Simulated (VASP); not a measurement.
**Lattice of ZrRe2 across functionals and dispersion corrections**

Aim: relax ZrRe2 at several levels and hold each cell against experiment. The levels: LDA, PBEsol, r2SCAN, r2SCAN + rVV10, PBEsol + D3(BJ) and BLYP + D3(BJ). The start is a cell from a database of measured crystal structures.

Main program and level: VASP 6.6.1; LDA; plane waves and PAW (Zr_sv, Re), in the first sound run; inputs show where later runs differ.

Experimental background.

For ZrRe2, hexagonal C14 Laves (MgZn2-type) (arc-melted polycrystal, not annealed, 300 K), “Weakly Coupled Type-II Superconductivity in a Laves compound ZrRe2” (2024, arxiv:2407.10268) gives, by powder XRD, Rietveld refinement: lattice constant a 5.2682 ± 0.0005 Å; lattice constant c 8.6304 ± 0.0005 Å.

Report form: the programs' logs are mostly left out.

## (1) Starting point

Before any relaxation, the start is as follows. Symmetry: P6_3/mmc, No. 194, hexagonal system. Conventional cell: a = 5.261 Å, b = 5.261 Å, c = 8.593 Å, α = 90.00°, β = 90.00°, γ = 120.00°. Nearest to Zr lie 12 Re at 3.05 to 3.11 Å and 4 Zr at 3.20 to 3.30 Å. Re has 6 Re at 2.63 to 2.64 Å and 6 Zr at 3.05 to 3.11 Å nearest. Re has 6 Re at 2.63 Å and 6 Zr at 3.08 Å nearest. Farther neighbours are not listed.

Structure file:

```xyz
12
Lattice="5.2610 0.0000 0.0000 -2.6305 4.5562 0.0000 0.0000 0.0000 8.5930" Properties=species:S:1:pos:R:3 pbc="T T T"
Zr    0.0000    3.0374    0.4984
Zr    2.6305    1.5187    4.7949
Zr    0.0000    3.0374    3.7981
Zr    2.6305    1.5187    8.0946
Re    2.6305    3.0344    2.1482
Re   -1.3126    3.7953    6.4447
Re    1.3179    0.7609    2.1482
Re    0.0000    1.5218    6.4447
Re    3.9431    0.7609    2.1482
Re    1.3126    3.7953    6.4447
Re    0.0000    0.0000    0.0000
Re    0.0000    0.0000    4.2965
```

## (2) Relaxation with LDA

Properties are meant for the cell that this level of theory prefers, so cell and atoms are relaxed first (ISIF = 3) until forces and stress are small; EDIFFG sets the threshold. LDA, the lowest rung, knows the local density alone.

Contents of INCAR:

```
SYSTEM = ZrRe2
PREC = Accurate
ENCUT = 520
EDIFF = 1E-06
NELM = 100
ISMEAR = -1
SIGMA = 0.05
LREAL = .FALSE.
ALGO = Normal
GGA = CA
NBANDS = 64
LASPH = .TRUE.
LORBIT = 11
LWAVE = .FALSE.
LCHARG = .FALSE.
KPAR = 8
IBRION = 2
NSW = 60
ISIF = 3
EDIFFG = -0.01
```

Contents of POSCAR:

```
ZrRe2
1.0
    5.2610000000      0.0000000000      0.0000000000
   -2.6305000000      4.5561596493      0.0000000000
    0.0000000000      0.0000000000      8.5930000000
Zr Re
4 8
Direct
    0.3333333333      0.6666666667      0.0580000000
    0.6666666667      0.3333333333      0.5580000000
    0.3333333333      0.6666666667      0.4420000000
    0.6666666667      0.3333333333      0.9420000000
    0.8330000000      0.6660000000      0.2500000000
    0.1670000000      0.8330000000      0.7500000000
    0.3340000000      0.1670000000      0.2500000000
    0.1670000000      0.3340000000      0.7500000000
    0.8330000000      0.1670000000      0.2500000000
    0.6660000000      0.8330000000      0.7500000000
    0.0000000000      0.0000000000      0.0000000000
    0.0000000000      0.0000000000      0.5000000000
```

Contents of KPOINTS:

```
Automatic mesh
0
Gamma
5 5 3
0 0 0
```

The projector-augmented-wave data sets are Zr_sv and Re (PBE family, release 64).

On the command line:

```
> mpirun -np 8 vasp_std
```

Run time: 7.8 min. Hardware: 8 MPI ranks of AMD EPYC 7R43, shared host; peak memory 2.7 GiB; 62 min of CPU time.

The k-mesh is coarse for a metal. The PAW data sets were made with PBE, though LDA sets exist; this is a small mismatch. The data set Re keeps the semicore shell frozen, which is cheaper and a little less accurate. The run keeps the 24 symmetry operations of its start, so it cannot find a distortion of lower symmetry.

Step by step:

```csv
step,energy less that of the first step (eV),largest force (eV/Å),pressure (GPa),volume (Å³)
1,0.0000,1.3296,-4.40,205.97
2,0.3617,1.3242,16.52,192.23
3,-0.1865,0.5828,2.58,200.55
4,-0.1511,0.8632,-2.92,204.70
5,-0.2313,0.2270,0.04,202.30
6,-0.2386,0.1658,-0.28,202.53
7,-0.2443,0.0784,-0.91,202.98
8,-0.2469,0.0589,-0.04,202.36
9,-0.2469,0.0569,0.03,202.29
10,-0.2472,0.0255,0.03,202.31
11,-0.2472,0.0058,0.03,202.32
12,-0.2472,0.0373,-0.01,202.35
13,-0.2473,0.0047,0.02,202.33
```

```csv
"conventional cell, symmetrised",before,after,change
a (Å),5.261,5.224,-0.7 %
b (Å),5.261,5.224,-0.7 %
c (Å),8.593,8.562,-0.4 %
volume (Å³/atom),17.16,16.86,-1.8 %
```

The atoms that moved most (Å, as changes of fractional coordinates times the final cell):

```csv
atom,dx,dy,dz,length
Zr1,0.000,0.000,0.042,0.042
Zr3,0.000,0.000,-0.042,0.042
Zr2,0.000,0.000,0.042,0.042
Zr4,0.000,0.000,-0.042,0.042
Re6,0.035,-0.020,0.000,0.040
Re9,-0.035,0.020,0.000,0.040
Re8,0.000,0.040,0.000,0.040
Re5,0.000,-0.040,0.000,0.040
```

Final coordinates:

```xyz
12
Lattice="5.2238 0.0000 0.0000 -2.6119 4.5239 0.0000 0.0000 0.0000 8.5617" Properties=species:S:1:pos:R:3 pbc="T T T"
Zr    0.0000    3.0159    0.5382
Zr    2.6119    1.5080    4.8190
Zr    0.0000    3.0159    3.7427
Zr    2.6119    1.5080    8.0235
Re    2.6119    2.9726    2.1404
Re   -1.2684    3.7483    6.4213
Re    1.3435    0.7757    2.1404
Re    0.0000    1.5513    6.4213
Re    3.8803    0.7757    2.1404
Re    1.2684    3.7483    6.4213
Re    0.0000    0.0000    0.0000
Re    0.0000    0.0000    4.2809
```

This step gave:

```
electrons                       : 104
bands                           : 64
irreducible k-points            : 10
symmetry operations             : 24
free energy (TOTEN)             : -151.8739 eV
energy at zero smearing         : -151.8294 eV
Fermi energy                    : 8.681 eV
pressure                        : 0.01553 GPa
metallic                        : yes
SCF cycles over all ionic steps : 117
```

It ends with a largest force of 0.005 eV/Å and a pressure of 0.02 GPa. The volume lies -1.8 % from that of the database's start, which holds the thermal and zero-point expansion of its experiment. The conventional cell has a = 5.224 and c = 8.562 Å.

## (3) Relaxation with PBEsol

This step: PBEsol; plane waves and PAW (Zr_sv, Re) (VASP 6.6.1).

PBEsol restores the gradient expansion of exchange and is tuned for the cells of solids.

Edit INCAR of step 2 so:

```diff
@@ -9,3 +9,3 @@
 ALGO = Normal
-GGA = CA
+GGA = PS
 NBANDS = 64
```

POSCAR is that of step 2.

KPOINTS is that of step 2.

On the command line:

```
> mpirun -np 8 vasp_std
```

Wall time 8.8 min (8 MPI ranks); peak memory 3.2 GiB; 70 min of CPU time.

The PAW data sets were made with PBE, which is usual practice but a small mismatch for other functionals.

Relaxation path:

```csv
step,energy less that of the first step (eV),largest force (eV/Å),pressure (GPa),volume (Å³)
1,0.0000,1.3603,-1.41,205.97
2,-0.0520,1.1464,4.66,201.48
3,-0.1792,0.2685,1.46,203.45
4,-0.1622,0.2072,-3.50,207.27
5,-0.1892,0.2386,-0.46,204.88
6,-0.1998,0.1519,-0.23,204.71
7,-0.2057,0.0786,0.03,204.53
8,-0.2063,0.0896,0.13,204.45
9,-0.2060,0.0764,-0.41,204.86
10,-0.2069,0.0131,-0.13,204.64
11,-0.2068,0.0261,0.30,204.32
12,-0.2070,0.0020,0.06,204.52
13,-0.2070,0.0030,0.04,204.54
14,-0.2070,0.0097,-0.04,204.58
```

```csv
"conventional cell, symmetrised",before,after,change
a (Å),5.261,5.244,-0.3 %
b (Å),5.261,5.244,-0.3 %
c (Å),8.593,8.591,-0.0 %
volume (Å³/atom),17.16,17.05,-0.7 %
```

The atoms that moved most (Å, as changes of fractional coordinates times the final cell):

```csv
atom,dx,dy,dz,length
Zr1,0.000,0.000,0.045,0.045
Zr2,0.000,0.000,0.045,0.045
Zr3,0.000,0.000,-0.045,0.045
Zr4,0.000,0.000,-0.045,0.045
Re6,0.035,-0.020,0.000,0.041
Re9,-0.035,0.020,0.000,0.041
Re10,-0.035,-0.020,0.000,0.041
Re7,0.035,0.020,0.000,0.041
```

The relaxed structure:

```
Zr Re
1.0
     5.24362    0.00000    0.00000
    -2.62181    4.54111    0.00000
     0.00000    0.00000    8.59147
Zr Re
4 8
Cartesian
  0.0000 3.0274 0.5434
  2.6218 1.5137 4.8391
  0.0000 3.0274 3.7523
  2.6218 1.5137 8.0481
  2.6218 2.9839 2.1479
  -1.2732 3.7625 6.4436
  1.3486 0.7786 2.1479
  0.0000 1.5572 6.4436
  3.8950 0.7786 2.1479
  1.2732 3.7625 6.4436
  0.0000 0.0000 0.0000
  0.0000 0.0000 4.2957
```

Numbers from this step:

```yaml
free_energy_toten: -147.6299 eV
energy_at_zero_smearing: -147.5870 eV
fermi_energy: 8.673 eV
pressure: -0.03645 GPa
scf_cycles_over_all_ionic_steps: 129
```

It ends at 17.05 Å³/atom, -0.7 % from the start, with -0.04 GPa left. The conventional cell has a = 5.244 and c = 8.591 Å.

## (4) Relaxation with r2SCAN

This step: r2SCAN; plane waves and PAW (Zr_sv, Re) (VASP 6.6.1).

r2SCAN adds the kinetic-energy density, costs more than a GGA and is run with LASPH.

Edit INCAR of step 3 so:

```diff
@@ -9,5 +9,5 @@
 ALGO = Normal
-GGA = PS
+METAGGA = R2SCAN
+LASPH = .TRUE.
 NBANDS = 64
-LASPH = .TRUE.
 LORBIT = 11
```

POSCAR is that of step 3.

KPOINTS is that of step 3.

On the command line:

```
> mpirun -np 8 vasp_std
```

Elapsed: 28 min, on 8 MPI ranks; peak memory 3.4 GiB; 3.7 h of CPU time.

Step by step:

```csv
step,energy less that of the first step (eV),largest force (eV/Å),pressure (GPa),volume (Å³)
1,0.0000,1.4611,3.08,205.97
2,0.1143,0.9150,-8.98,215.94
3,-0.1789,0.3551,-2.86,210.18
4,-0.1096,0.8830,5.28,204.21
5,-0.2169,0.2754,0.03,207.88
6,-0.2279,0.1894,0.27,207.69
7,-0.2354,0.0990,0.65,207.40
8,-0.2325,0.0207,-1.48,209.08
9,-0.2375,0.0602,-0.20,208.07
10,-0.2381,0.0447,0.05,207.88
11,-0.2382,0.0117,-0.01,207.94
12,-0.2382,0.0051,0.00,207.91
```

```csv
"conventional cell, symmetrised",before,after,change
a (Å),5.261,5.271,+0.2 %
b (Å),5.261,5.271,+0.2 %
c (Å),8.593,8.640,+0.5 %
volume (Å³/atom),17.16,17.33,+0.9 %
```

The atoms that moved most (Å, as changes of fractional coordinates times the final cell):

```csv
atom,dx,dy,dz,length
Zr3,0.000,0.000,-0.046,0.046
Zr1,0.000,0.000,0.046,0.046
Zr2,0.000,0.000,0.046,0.046
Zr4,0.000,0.000,-0.046,0.046
Re5,0.000,-0.043,0.000,0.043
Re8,0.000,0.043,0.000,0.043
Re9,-0.037,0.022,0.000,0.043
Re6,0.037,-0.022,0.000,0.043
```

The relaxed structure:

```cif
data_structure
_symmetry_space_group_name_H-M 'P 1'
_symmetry_Int_Tables_number 1
_cell_length_a 5.2713
_cell_length_b 5.2713
_cell_length_c 8.6398
_cell_angle_alpha 90.000
_cell_angle_beta 90.000
_cell_angle_gamma 120.000
_cell_volume 207.91
loop_
_atom_site_label
_atom_site_type_symbol
_atom_site_fract_x
_atom_site_fract_y
_atom_site_fract_z
_atom_site_occupancy
Zr1 Zr 0.33333 0.66667 0.06338 1
Zr2 Zr 0.66667 0.33333 0.56338 1
Zr3 Zr 0.33333 0.66667 0.43662 1
Zr4 Zr 0.66667 0.33333 0.93662 1
Re5 Re 0.82827 0.65654 0.25000 1
Re6 Re 0.17173 0.82827 0.75000 1
Re7 Re 0.34346 0.17173 0.25000 1
Re8 Re 0.17173 0.34346 0.75000 1
Re9 Re 0.82827 0.17173 0.25000 1
Re10 Re 0.65654 0.82827 0.75000 1
Re11 Re 0.00000 0.00000 0.00000 1
Re12 Re 0.00000 0.00000 0.50000 1
```

It ends at 17.33 Å³/atom, +0.9 % from the start, with 0.00 GPa left. The conventional cell has a = 5.271 and c = 8.640 Å.

## (5) Relaxation with r2SCAN + rVV10

This step: r2SCAN with rVV10; plane waves and PAW (Zr_sv, Re) (VASP 6.6.1).

LUSE_VDW switches on a nonlocal correlation term for dispersion.

Edit INCAR of step 4 so:

```diff
@@ -10,2 +10,6 @@
 METAGGA = R2SCAN
+LUSE_VDW = .TRUE.
+IVDW_NL = 2
+BPARAM = 11.95
+CPARAM = 0.0093
 LASPH = .TRUE.
```

POSCAR is that of step 4.

KPOINTS is that of step 4.

On the command line:

```
> mpirun -np 8 vasp_std
```

Wall time 40 min (8 MPI ranks); peak memory 6.1 GiB.

The run was stopped at its time limit, by a STOPCAR file.

By then 8 ionic steps had been finished.

More ranks or a longer limit would be the way on, or going on from the last geometry.

## (6) Relaxation with PBEsol + D3(BJ)

This step: PBEsol with D3(BJ); plane waves and PAW (Zr_sv, Re) (VASP 6.6.1).

A dispersion term adds the long-range attraction that semilocal functionals lack. D3 with Becke-Johnson damping keeps a finite attraction at short range.

Edit INCAR of step 5 so:

```diff
@@ -9,9 +9,6 @@
 ALGO = Normal
-METAGGA = R2SCAN
-LUSE_VDW = .TRUE.
-IVDW_NL = 2
-BPARAM = 11.95
-CPARAM = 0.0093
+GGA = PS
+IVDW = 12
+NBANDS = 64
 LASPH = .TRUE.
-NBANDS = 64
 LORBIT = 11
```

POSCAR is that of step 5.

KPOINTS is that of step 5.

On the command line:

```
> mpirun -np 8 vasp_std
```

Run time: 9.6 min. Hardware: 8 MPI ranks; peak memory 3.4 GiB; 76 min of CPU time.

Dispersion corrections of this kind ignore metallic screening and tend to overbind metals.

It ends at 16.67 Å³/atom, -2.9 % from the start, with -0.03 GPa left. The conventional cell has a = 5.205 and c = 8.525 Å. Against plain PBEsol, the dispersion term moves a by -0.7 % and c by -0.8 %.

## (7) Relaxation with BLYP + D3(BJ)

This step: BLYP with D3(BJ); plane waves and PAW (Zr_sv, Re) (VASP 6.6.1).

BLYP comes from molecular chemistry and underbinds dense solids.

Edit INCAR of step 6 so:

```diff
@@ -9,4 +9,12 @@
 ALGO = Normal
-GGA = PS
+GGA = B5
+ALDAX = 1
+AGGAX = 1
+AGGAC = 1
+ALDAC = 0
 IVDW = 12
+VDW_S6 = 1
+VDW_S8 = 2.6996
+VDW_A1 = 0.4298
+VDW_A2 = 4.2359
 NBANDS = 64
```

POSCAR is that of step 6.

KPOINTS is that of step 6.

On the command line:

```
> mpirun -np 8 vasp_std
```

Run time: 18 min. Hardware: 8 MPI ranks; peak memory 3.3 GiB; 2.4 h of CPU time.

It ends at 17.25 Å³/atom, +0.5 % from the start, with 0.01 GPa left. The conventional cell has a = 5.267 and c = 8.615 Å.

## (8) The cells as a table

This step: relaxed cells at several levels; plane waves and PAW (VASP 6.6.1).

No new run; the numbers come from the runs before.

Lengths are those of the conventional cell; cost is the wall time of each run, as given at its step, times its ranks, without the set-up around it. Results by level, by row:

```csv
level,volume (Å³/atom),change from the start (%),a (Å),c (Å),cost (core minutes)
LDA,16.86,-1.8,5.224,8.562,62.7
PBEsol,17.05,-0.7,5.244,8.591,70.3
r2SCAN,17.33,0.9,5.271,8.64,221
PBEsol + D3(BJ),16.67,-2.9,5.205,8.525,76.4
BLYP + D3(BJ),17.25,0.5,5.267,8.615,145
```

## (9) Summary of results

```yaml
volume_lda: 16.86 Å³/atom
volume_pbesol: 17.05 Å³/atom
volume_r2scan: 17.33 Å³/atom
volume_pbesol_d3_bj: 16.67 Å³/atom
volume_blyp_d3_bj: 17.25 Å³/atom
```

In words: For ZrRe2 the levels give volumes between 16.67 Å³/atom (PBEsol + D3(BJ)) and 17.33 Å³/atom (r2SCAN), a spread of 3.9 %, while the cost of the finished runs spans a factor of 3.5. Within 1 % of experiment on every length: LDA, PBEsol, r2SCAN and BLYP + D3(BJ). The nearest, r2SCAN, took 3.5 times the core time of LDA and lowers the largest miss from 0.84 to 0.11 %. Thermal and zero-point expansion, often some tenths of a per cent in length, bear on this order: with the measured lengths lowered by an assumed 0.4 % the nearest becomes PBEsol. The costs hold the number of ionic steps as well as the price of the functional. Adding D3(BJ) to PBEsol changes the volume by -2.2 % (a by -0.7 % and c by -0.8 %). Pairwise corrections of the D and TS kind ignore the screening in a metal, so they may overbind here. Within 0.02 Å all end in space group P6_3/mmc; the runs can't lower the symmetry of the start. The k-sampling is coarse for a metal, so the Fermi level, pressures and the shape of the cell carry errors. Spin-orbit coupling is left out. Not obtained: r2SCAN + rVV10, because the run hit its time limit. Each is a single relaxation on the plane waves of the start cell, so larger changes of volume carry a basis-set error that was not tested here.

Calculation against experiment:

| quantity | measured | LDA | PBEsol | r2SCAN | PBEsol + D3(BJ) | BLYP + D3(BJ) |
| --- | --- | --- | --- | --- | --- | --- |
| lattice constant a (Å) | 5.2682 | 5.224 (-0.8 %) | 5.244 (-0.5 %) | 5.271 (+0.1 %) | 5.205 (-1.2 %) | 5.267 (-0.0 %) |
| lattice constant c (Å) | 8.6304 | 8.562 (-0.8 %) | 8.591 (-0.5 %) | 8.640 (+0.1 %) | 8.525 (-1.2 %) | 8.615 (-0.2 %) |

Measured values from arxiv:2407.10268 (2024).

**Verdict.** For the lattice constant a, of the levels listed nearest comes BLYP + D3(BJ) (-0.0 %, good agreement) and farthest PBEsol + D3(BJ) (-1.2 %, fair agreement). For the lattice constant c, of the levels listed nearest comes r2SCAN (+0.1 %, good agreement) and farthest PBEsol + D3(BJ) (-1.2 %, fair agreement). The grades are ours: good and fair within 0.7 and 1.5 % for the lattice constant a and 0.8 and 2 % for the lattice constant c. For lattice constants the calculation has a static lattice, without zero-point motion or thermal expansion (measured at up to 300 K).

[Lines on the potential files, build, host, timing and source positions are cut from VASP's logs without a mark.]

[Logs are printed without paths, hosts, clocks, repeated set-up lines and the standing remarks that a program may print on its own settings, such as how far it seeks lower states.]

[Hosts, paths, dates, database ids (printed as entryN), source tags and the programs' standing remarks are cut or masked in the printed files.]

[A measured line is paired with the nearest computed mode of its activity, which favours agreement.]

[In band tables of VASP the shares of atoms and orbitals are scaled to a sum of 1 inside the atoms' spheres.]
